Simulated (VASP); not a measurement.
# Al3Ag (Pm-3m) in VASP: notebook

Al3Ag is run at these levels: PBEsol, LDA, r2SCAN; tasks: single point.

Program: VASP 6.6.1. These are calculated values, not measurements. Logs are shortened: lines on timing, memory, paths and dates and some standing lists are left out, and cuts for length are marked.

### 1 The cell of the first run

The structure is cubic, space group Pm-3m (No. 221). The conventional cell has a = 4.082 Å, b = 4.082 Å, c = 4.082 Å, α = 90.00°, β = 90.00°, γ = 90.00°. Within 3.8 Å of Ag (site symmetry m-3m) lie 12 Al at 2.89 Å. Within 3.8 Å of Al (site symmetry 4/mmm) lie 4 Ag at 2.89 Å and 8 Al at 2.89 Å.

### 2 Single point, PBEsol

INCAR

```
SYSTEM = Al3Ag
ALGO = Normal ; EDIFF = 1E-6
ENCUT = 500 ; GGA = PS
GGA_COMPAT = .FALSE. ; ISIF = 2
ISMEAR = -1 ; LASPH = .TRUE.
LCHARG = .FALSE. ; LREAL = .FALSE.
LWAVE = .FALSE. ; NBANDS = 18
NELM = 120 ; PREC = Accurate
SIGMA = 0.05
```

KPOINTS

```
k-points
0
G
  7 7 7
  0 0 0
```

POSCAR

```
Al3Ag
1.0
    4.0815130000      0.0000000000      0.0000000000
    0.0000000000      4.0815130000      0.0000000000
    0.0000000000      0.0000000000      4.0815130000
Ag Al
1 3
Direct
    0.0000000000      0.0000000000      0.0000000000
    0.5000000000      0.5000000000      0.0000000000
    0.5000000000      0.0000000000      0.5000000000
    0.0000000000      0.5000000000      0.5000000000
```

Potentials or basis: VASP PAW PBE potentials, release 64 (Ag, Al).

Launch:

```
$ cat potpaw_PBE.64/Ag/POTCAR potpaw_PBE.64/Al/POTCAR > POTCAR
$ mpirun -np 1 vasp_std > vasp.out
```

OUTCAR:

```text
SYSTEM = Al3Ag
   EDIFF = 1E-6
   ENCUT = 500
   GGA = PS
   ISIF = 2
   ISMEAR = -1
   LASPH = .TRUE.
   LREAL = .FALSE.
   NELM = 120
   PREC = Accurate

 ion  position               nearest neighbor table
   1  0.000  0.000  0.000-   2 2.89   3 2.89   4 2.89   3 2.89   4 2.89   2 2.89   4 2.89   4 2.89
                             2 2.89   3 2.89   3 2.89   2 2.89
   2  0.500  0.500  0.000-   1 2.89   3 2.89   4 2.89   3 2.89   4 2.89   1 2.89   3 2.89   3 2.89
                             1 2.89   4 2.89   4 2.89   1 2.89
   3  0.500  0.000  0.500-   1 2.89   2 2.89   4 2.89   1 2.89   2 2.89   2 2.89   4 2.89   2 2.89
                             1 2.89   4 2.89   1 2.89   4 2.89
   4  0.000  0.500  0.500-   1 2.89   2 2.89   3 2.89   1 2.89   2 2.89   1 2.89   3 2.89   1 2.89
                             2 2.89   3 2.89   2 2.89   3 2.89

  LATTYP: Found a simple cubic cell.
 ALAT       =     4.0815130000

  Lattice vectors:

 A1 = (   4.0815130000,   0.0000000000,   0.0000000000)
 A2 = (   0.0000000000,   4.0815130000,   0.0000000000)
 A3 = (   0.0000000000,   0.0000000000,   4.0815130000)

Analysis of symmetry for initial positions (statically):
=====================================================================
 Subroutine PRICEL returns:
 Original cell was already a primitive cell.

 Routine SETGRP: Setting up the symmetry group for a
 simple cubic supercell.

 Subroutine GETGRP returns: Found 48 space group operations
 (whereof 48 operations were pure point group operations)
 out of a pool of 48 trial point group operations.

The static configuration has the point symmetry O_h .

Analysis of symmetry for dynamics (positions and initial velocities):
=====================================================================
 Subroutine PRICEL returns:
 Original cell was already a primitive cell.

 Routine SETGRP: Setting up the symmetry group for a
 simple cubic supercell.

 Subroutine GETGRP returns: Found 48 space group operations
 (whereof 48 operations were pure point group operations)
 out of a pool of 48 trial point group operations.

The dynamic configuration has the point symmetry O_h .

 Subroutine INISYM returns: Found 48 space group operations
 (whereof 48 operations are pure point group operations),
 and found     1 'primitive' translations

----------------------------------------------------------------------------------------

                                     Primitive cell

  volume of cell :      67.9929

  direct lattice vectors                    reciprocal lattice vectors
     4.081513000  0.000000000  0.000000000     0.245007182  0.000000000  0.000000000
     0.000000000  4.081513000  0.000000000     0.000000000  0.245007182  0.000000000
     0.000000000  0.000000000  4.081513000     0.000000000  0.000000000  0.245007182

  length of vectors
     4.081513000  4.081513000  4.081513000     0.245007182  0.245007182  0.245007182

  position of ions in fractional coordinates (direct lattice)
     0.000000000  0.000000000  0.000000000
     0.500000000  0.500000000  0.000000000
     0.500000000  0.000000000  0.500000000
     0.000000000  0.500000000  0.500000000

  ion indices of the primitive-cell ions
   primitive index   ion index
                 1           1
                 2           2
                 3           3
                 4           4

----------------------------------------------------------------------------------------

 KPOINTS: k-points

Automatic generation of k-mesh.
 Grid dimensions read from file:
 generate k-points for:    7    7    7

 Generating k-lattice:

  Cartesian coordinates                     Fractional coordinates (reciprocal lattice)
     0.035001026  0.000000000  0.000000000     0.142857143  0.000000000  0.000000000
     0.000000000  0.035001026  0.000000000     0.000000000  0.142857143  0.000000000
     0.000000000  0.000000000  0.035001026     0.000000000  0.000000000  0.142857143

  Length of vectors
     0.035001026  0.035001026  0.035001026

  Shift w.r.t. Gamma in fractional coordinates (k-lattice)
     0.000000000  0.000000000  0.000000000

 Subroutine IBZKPT returns following result:
 ===========================================

 Found     20 irreducible k-points:

 Following reciprocal coordinates:
            Coordinates               Weight
  0.000000  0.000000  0.000000      1.000000
  0.142857  0.000000  0.000000      6.000000
  0.285714  0.000000  0.000000      6.000000
  0.428571  0.000000  0.000000      6.000000
  0.142857  0.142857  0.000000     12.000000
  0.285714  0.142857  0.000000     24.000000
[... 12 lines left out ...]
  0.428571  0.428571  0.285714     24.000000
  0.428571  0.428571  0.428571      8.000000
   k-points           NKPTS =     20   k-points in BZ     NKDIM =     20   number of bands    NBANDS=     18
   number of dos      NEDOS =    301   number of ions     NIONS =      4
   total plane-waves  NPLWV =  27000
   dimension x,y,z NGX =    30 NGY =   30 NGZ =   30
   dimension x,y,z NGXF=    60 NGYF=   60 NGZF=   60
   ions per type =               1   3
   NGX,Y,Z   is equivalent  to a cutoff of  12.22, 12.22, 12.22 a.u.
   NGXF,Y,Z  is equivalent  to a cutoff of  24.44, 24.44, 24.44 a.u.
 SYSTEM =  Al3Ag
   PREC   = accura    normal or accurate (medium, high low for compatibility)
   ISTART =      0    job   : 0-new  1-cont  2-samecut
   ICHARG =      2    charge: 1-file 2-atom 10-const
   ISPIN  =      1    spin polarized calculation?
   LNONCOLLINEAR =      F non collinear calculations
   LSORBIT =      F    spin-orbit coupling
   LASPH  =      T    aspherical Exc in radial PAW
   ENCUT  =  500.0 eV  36.75 Ry    6.06 a.u.   7.44  7.44  7.44*2*pi/ulx,y,z
   NELM   =    120;   NELMIN=  2; NELMDL= -5     # of ELM steps
   EDIFF  = 0.1E-05   stopping-criterion for ELM
   LREAL  =      F    real-space projection
   EDIFFG = 0.1E-04   stopping-criterion for IOM
   NSW    =      0    number of steps for IOM
   IBRION =     -1    ionic relax: 0-MD 1-quasi-New 2-CG
   NFREE  =      0    steps in history (QN), initial steepest desc. (CG)
   ISIF   =      2    stress and relaxation
   ISYM   =      2    0-nonsym 1-usesym 2-fastsym
   POTIM  = 0.5000    time-step for ionic-motion
   TEBEG  =    0.0;   TEEND  =   0.0 temperature during run
   PSTRESS=    0.0 pullay stress
   NELECT =      20.0000    total number of electrons
   NUPDOWN=      -1.0000    fix difference up-down
   EMIN   =  10.00;   EMAX   =-10.00  energy-range for DOS
   EFERMI =   0.00;   METHOD = LEGACY
   ISMEAR =    -1;   SIGMA  =   0.05  broadening in eV -4-tet -1-fermi 0-gaus
   EFERMI_NEDOS =   21; number of points for ismear=-14 and -15
   IALGO  =     38    algorithm
   IMIX   =      4    mixing-type and parameters
     AMIX     =   0.40;   BMIX     =  1.00
     AMIX_MAG =   1.60;   BMIX_MAG =  1.00
  volume/ion in A,a.u.               =      17.00       114.71
  Fermi-wavevector in a.u.,A,eV,Ry     =   1.088755  2.057449 16.128186  1.185388
  Thomas-Fermi vector in A             =   2.224944
   LORBIT       =      0    0 simple, 1 ext, 2 COOP (PROOUT), +10 PAW based schemes
   GGA     = PS    functional components
   LHFCALC =     F    Hartree Fock is set to
   AEXX    =    0.0000 exact exchange contribution
   IVDW    =     0    specifies the selected vdW correction
   LEPSILON=     F    determine dielectric tensor
   LRPA    =     F    only Hartree local field effects (RPA)
 non-spin polarized calculation
  energy-cutoff  :      500.00
  volume of cell :       67.99
 maximum number of plane-waves:      1751
 NGX is ok and might be reduce to    30
   NGX = 15   NGY = 15   NGZ = 15

 number of electron      19.9999999 magnetization

 Free energy of the ion-electron system (eV)
  ---------------------------------------------------
  ext. energy  EPLUGINS =         0.00000000
  ---------------------------------------------------
  free energy    TOTEN  =       -15.48615449 eV

  energy without entropy =      -15.47734838  energy(sigma->0) =      -15.48175144

 E-fermi :   8.0912     XC(G=0): -10.7231

 val. band max:        8.0350600976   @ k =   0.4286   0.1429   0.0000
 cond. band min:       8.1015021405   @ k =   0.2857   0.2857   0.2857
 fundamental gap:      0.0664420429
 Fermi energy:         8.0912184427

 k-point     1 :       0.0000    0.0000    0.0000
  band No.  band energies     occupation
      1      -2.4534      2.00000
      2       1.9976      2.00000
      3       1.9976      2.00000
      4       2.6944      2.00000
      5       2.6944      2.00000
      6       2.6944      2.00000
[... 10 lines left out ...]
     17      15.1320      0.00000
     18      15.1323      0.00000

 k-point     2 :       0.1429    0.0000    0.0000
  band No.  band energies     occupation
      1      -2.2674      2.00000
      2       1.9541      2.00000
      3       2.0307      2.00000
      4       2.6150      2.00000
      5       2.6150      2.00000
      6       2.7008      2.00000
[... 10 lines left out ...]
     17      14.4971      0.00000
     18      14.4971      0.00000

 k-point     3 :       0.2857    0.0000    0.0000
  band No.  band energies     occupation
      1      -1.7169      2.00000
      2       1.5052      2.00000
      3       2.1071      2.00000
      4       2.4588      2.00000
      5       2.4588      2.00000
      6       2.7154      2.00000
[... 10 lines left out ...]
     17      15.0137      0.00000
     18      15.0137      0.00000

 k-point     4 :       0.4286    0.0000    0.0000
  band No.  band energies     occupation
      1      -0.8348      2.00000
      2       0.3743      2.00000
      3       2.1705      2.00000
      4       2.3498      2.00000
      5       2.3498      2.00000
      6       2.7272      2.00000
[... 291 lines left out ...]
      4       2.3894      2.00000
      5       2.4950      2.00000
      6       2.7764      2.00000
[... 10 lines left out ...]
     17      16.7168      0.00000
     18      16.9720      0.00000

 k-point    19 :       0.4286    0.4286    0.2857
  band No.  band energies     occupation
      1       0.8298      2.00000
      2       1.5885      2.00000
      3       1.6212      2.00000
      4       2.4237      2.00000
      5       2.8347      2.00000
      6       2.9547      2.00000
[... 10 lines left out ...]
     17      16.7022      0.00000
     18      18.0607      0.00000

 k-point    20 :       0.4286    0.4286    0.4286
  band No.  band energies     occupation
      1       1.2262      2.00000
      2       1.5192      2.00000
      3       1.5192      2.00000
      4       2.8728      2.00000
      5       2.8728      2.00000
      6       3.4020      2.00000
[... 10 lines left out ...]
     17      18.7395      0.00000
     18      18.7395      0.00000

------------------------ aborting loop because EDIFF is reached ----------------------------------------

  FORCE on cell =-STRESS in cart. coord.  units (eV):
  Direction    XX          YY          ZZ          XY          YZ          ZX
  --------------------------------------------------------------------------------------
  -------------------------------------------------------------------------------------
  Total       -1.3435407     -1.3435407     -1.3435407     -0.0000000     -0.0000000      0.0000000
  in kB      -31.6590493    -31.6590493    -31.6590493     -0.0000000     -0.0000000      0.0000000
  external PRESSURE =     -31.6590493 kB  Pullay stress =       0.0000000 kB

 VOLUME and BASIS-vectors are now :
 -----------------------------------------------------------------------------
  energy-cutoff  :      500.00
  volume of cell :       67.99
      direct lattice vectors                 reciprocal lattice vectors
     4.081513000  0.000000000  0.000000000     0.245007182  0.000000000  0.000000000
     0.000000000  4.081513000  0.000000000     0.000000000  0.245007182  0.000000000
     0.000000000  0.000000000  4.081513000     0.000000000  0.000000000  0.245007182

 POSITION                                       TOTAL-FORCE (eV/Angst)
 -----------------------------------------------------------------------------------
      0.00000      0.00000      0.00000         0.000000      0.000000      0.000000
      2.04076      2.04076      0.00000         0.000000      0.000000      0.000000
      2.04076      0.00000      2.04076         0.000000      0.000000      0.000000
      0.00000      2.04076      2.04076         0.000000      0.000000      0.000000
 -----------------------------------------------------------------------------------
    total drift:                               -0.000000     -0.000000      0.000000

  FREE ENERGIE OF THE ION-ELECTRON SYSTEM (eV)
  ---------------------------------------------------
  free  energy   TOTEN  =       -15.4861544903 eV

  energy  without entropy=      -15.4773483810  energy(sigma->0) =      -15.48175144
```

Wall time 18 s (1 thread of AMD EPYC 7R43 (Zen 3), shared host); peak memory 0.13 GiB.

Results:

| Item | Value |
| --- | --- |
| Free energy | -15.4862 eV |
| Pressure | -3.2 GPa |
| Band gap on the k mesh | zero (bands 10 and 11 overlap by 3.91 eV) |

Levels at points of the mesh, in eV from the Fermi level:
| k point | band 6 | band 7 | band 8 | band 9 | band 10 | band 11 | band 12 | band 13 | band 14 | band 15 |
| --- | --- | --- | --- | --- | --- | --- | --- | --- | --- | --- |
| (0.00, 0.00, 0.00) | -5.40 | -2.27 | -2.27 | -2.27 | -0.16 | 0.38 | 0.38 | 5.33 | 5.33 | 5.33 |

Caveat: the cell stands under tension; the PAW data sets were made with another functional, which shifts forces and pressure a little.

[end of part 1 of 3]
